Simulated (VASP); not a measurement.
# CoO: convergence, energy and pressure at two fixed cells

CoO, R3m (no. 160), 2 atoms in the cell. RPBE; PAW potentials Co, O (PBE set). VASP 6.6.1.

Wanted: energy difference within 1 meV/atom; pressure within 0.1 GPa; forces within 0.005 eV/Å; gap on the mesh within 0.01 eV; moment within 0.02 μB/atom.

Second cell: the displaced cell, volume scaled by 1.03.

The series start from ENCUT (eV): 520; k mesh: 8 x 8 x 8; PREC and ADDGRID: Accurate; LASPH: yes; EDIFF (eV): 1e-7; ALGO and mixing: Normal; LREAL: no; GGA_COMPAT: no. Each series keeps the choices made before it, and each single choice may use up half of a tolerance. Times cover all steps of a run.

## ENCUT (eV)

| ENCUT (eV) | Energy difference (meV/atom) | Pressure (GPa) | Forces, largest deviation (eV/Å) | Gap on the mesh (eV) | Moment (μB/atom) | Time (s) |
|---|---|---|---|---|---|---|
| 300 | -7.0 | -34.28 | 0.0076 | 0.000 | 1.463 | 30 |
| 350 | no result | no result | no result | no result | no result | 72 |
| 400 | -1.5 | -1.75 | 0.0010 | 0.000 | 1.458 | 53 |
| 450 | -2.4 | 2.22 | 0.0029 | 0.000 | 1.448 | 32 |
| 520 | -2.4 | 3.42 | 0.0022 | 0.000 | 1.450 | 35 |
| 600 | -2.4 | 3.25 | 0.0009 | 0.000 | 1.453 | 36 |
| 700 | -2.3 | 3.10 | 0.0022 | 0.000 | 1.448 | 56 |
| 800 | -2.3 | 3.79 | 0.0011 | 0.000 | 1.464 | 96 |
| 900 | -2.3 | 3.42 | 0.0016 | 0.000 | 1.449 | 78 |
| 1000 | -2.3 | 3.93 | 0.0018 | 0.000 | 1.467 | 91 |
| 1200 (reference) | -2.3 | 3.75 | 0.0000 | 0.000 | 1.457 | 123 |

Chosen: 1200; the next looser run is off by more than half of the tolerance, so convergence isn't shown beyond this value.

## k mesh

| k mesh | Energy difference (meV/atom) | Pressure (GPa) | Forces, largest deviation (eV/Å) | Gap on the mesh (eV) | Moment (μB/atom) | Time (s) |
|---|---|---|---|---|---|---|
| 4 x 4 x 4 | 11.7 | -1.28 | 0.0151 | 0.000 | 1.188 | 58 |
| 6 x 6 x 6 | -2.1 | 3.63 | 0.0006 | 0.000 | 1.461 | 48 |
| 8 x 8 x 8 | -2.3 | 3.75 | 0.0049 | 0.000 | 1.457 | 123 |
| 10 x 10 x 10 (reference) | -2.8 | 3.91 | 0.0000 | 0.000 | 1.474 | 120 |
| 12 x 12 x 12 | crashed | crashed | crashed | crashed | crashed | 442 |

Chosen: 10 x 10 x 10; the next looser run is off by more than half of the tolerance, so convergence isn't shown beyond this value.

VASP's message at the runs that stop: ERROR FEXCF: supplied exchange-correlation table is too small, maximal index : 7507.

## PREC and ADDGRID

| PREC and ADDGRID | Energy difference (meV/atom) | Pressure (GPa) | Forces, largest deviation (eV/Å) | Gap on the mesh (eV) | Moment (μB/atom) | Time (s) |
|---|---|---|---|---|---|---|
| Low | -2.8 | 3.92 | 0.0001 | 0.000 | 1.474 | 66 |
| Normal | -2.8 | 3.91 | 0.0000 | 0.000 | 1.474 | 68 |
| Accurate | -2.8 | 3.91 | 0.0000 | 0.000 | 1.474 | 120 |
| Accurate, ADDGRID (reference) | -2.8 | 3.91 | 0.0000 | 0.000 | 1.474 | 173 |

Chosen: Low, the loosest value from which every tighter one stays within half of the tolerance.

## LASPH

| LASPH | Energy difference (meV/atom) | Pressure (GPa) | Forces, largest deviation (eV/Å) | Gap on the mesh (eV) | Moment (μB/atom) | Time (s) |
|---|---|---|---|---|---|---|
| no | -2.9 | 4.20 | 0.0222 | 0.000 | 1.499 | 62 |
| yes (reference) | -2.8 | 3.92 | 0.0000 | 0.000 | 1.474 | 66 |

Chosen: yes; the one before it in the list is off by more than half of the tolerance.

## EDIFF (eV)

| EDIFF (eV) | Energy difference (meV/atom) | Pressure (GPa) | Forces, largest deviation (eV/Å) | Gap on the mesh (eV) | Moment (μB/atom) |
|---|---|---|---|---|---|
| 0.0001 | -2.8 | 3.38 | 0.0001 | 0.000 | 1.473 |
| 1e-5 | -2.8 | 3.71 | 0.0000 | 0.000 | 1.472 |
| 1e-6 | -2.8 | 3.72 | 0.0000 | 0.000 | 1.472 |
| 1e-7 | -2.8 | 3.92 | 0.0000 | 0.000 | 1.474 |
| 1e-8 (reference) | -2.8 | 3.92 | 0.0000 | 0.000 | 1.474 |

Chosen: 1e-7.

## ALGO and mixing

| ALGO and mixing | Energy difference (meV/atom) | Pressure (GPa) | Forces, largest deviation (eV/Å) | Gap on the mesh (eV) | Moment (μB/atom) | Time (s) |
|---|---|---|---|---|---|---|
| Normal | -2.8 | 3.92 | 0.0000 | 0.000 | 1.474 | 66 |
| Fast | -2.8 | 3.92 | 0.0000 | 0.000 | 1.474 | 70 |
| All | -2.8 | 3.94 | 0.0000 | 0.000 | 1.474 | 80 |
| Damped, TIME 0.4 | -2.8 | 3.92 | 0.0001 | 0.000 | 1.473 | 90 |

Chosen: Normal; no other choice that stays within half of the tolerance saves 30 % of the time.

## LREAL

| LREAL | Energy difference (meV/atom) | Pressure (GPa) | Forces, largest deviation (eV/Å) | Gap on the mesh (eV) | Moment (μB/atom) | Time (s) |
|---|---|---|---|---|---|---|
| no | -2.8 | 3.92 | 0.0000 | 0.000 | 1.474 | 66 |
| Auto | -4.0 | 0.26 | 0.0405 | 0.000 | 1.476 | 92 |

Chosen: no.

## GGA_COMPAT

| GGA_COMPAT | Energy difference (meV/atom) | Pressure (GPa) | Forces, largest deviation (eV/Å) | Gap on the mesh (eV) | Moment (μB/atom) |
|---|---|---|---|---|---|
| no | -2.8 | 3.92 | 0.0000 | 0.000 | 1.474 |
| yes | -2.8 | 3.91 | 0.0000 | 0.000 | 1.474 |

Chosen: no.

## All choices together

| Input | Energy difference (meV/atom) | Pressure (GPa) | Forces, largest deviation (eV/Å) | Gap on the mesh (eV) | Moment (μB/atom) |
|---|---|---|---|---|---|
| program defaults, coarse mesh (naive) | -2.0 | -1.15 | 0.0348 | 0.000 | 1.507 |
| chosen settings | -2.8 | 3.92 | 0.0001 | 0.000 | 1.474 |
| reference settings throughout | -2.8 | 3.91 | 0.0000 | 0.000 | 1.474 |

The chosen settings stay within the tolerance of the reference run, but the reference itself isn't shown to be converged in: ENCUT (eV), k mesh.

Values of the reference run: Forces: 0.04498, 0.04498, 0.04498, -0.04498, -0.04498, -0.04498 eV/Å.

## The input

INCAR:
```
SYSTEM = CoO
ALGO = Normal
EDIFF = 1E-7
ENCUT = 1200
GGA = RP
GGA_COMPAT = .FALSE.
ISIF = 2
ISMEAR = 0
ISPIN = 2
KPAR = 4
LASPH = .TRUE.
LCHARG = .FALSE.
LMAXMIX = 4
LORBIT = 11
LREAL = .FALSE.
LWAVE = .FALSE.
MAGMOM = 2 0
NBANDS = 18
NELM = 150
PREC = Low
SIGMA = 0.02
```

KPOINTS:
```
Automatic mesh
0
Gamma
  10 10 10
  0 0 0
```

POSCAR.step1:
```
CoO
1.0
    0.0000000000      2.1526053330      2.1526053330
    2.1526053330      0.0000000000      2.1526053330
    2.1526053330      2.1526053330      0.0000000000
Co O
1 1
Direct
    0.0000000000      0.0000000000      0.0000000000
    0.5067716400      0.5067716400      0.5067716400
```

POSCAR.step2:
```
CoO
1.0
    0.0000000000      2.1315000000      2.1315000000
    2.1315000000      0.0000000000      2.1315000000
    2.1315000000      2.1315000000      0.0000000000
Co O
1 1
Direct
    0.0000000000      0.0000000000      0.0000000000
    0.5067716400      0.5067716400      0.5067716400
```

Commands (each step's output is kept before the next begins):
```
cat potpaw_PBE.64/Co/POTCAR potpaw_PBE.64/O/POTCAR > POTCAR
cp POSCAR.step1 POSCAR
mpirun -np 4 vasp_std > vasp.out
rm WAVECAR CHG
cp POSCAR.step2 POSCAR
mpirun -np 4 vasp_std > vasp.out
```

Limits: Only a ferromagnetic start was run; another order may lie lower and have another gap; semilocal functionals often give no gap for transition-metal compounds that are insulators; one atom is displaced by 0.05 Å on purpose; pressure, forces and gap belong to that cell (POSCAR.step2), and the energy difference is that of POSCAR.step1 less this one.

The chosen input took VASP 6.6.1 66 s on 4 cores (Intel Xeon Platinum 8488C (Sapphire Rapids)), a shared host.

## An input that fails: cutoff far too low

It runs to its end, but against the unchanged starting input it is off by 290.4 meV/atom in the energy difference, 630.43 GPa in the pressure, 0.3730 eV/Å in the forces, 0.000 eV in the gap on the mesh, 1.392 μB/atom in the moment.

Changes against the starting input:
```
(all steps)
- ENCUT = 520
+ ENCUT = 150
```
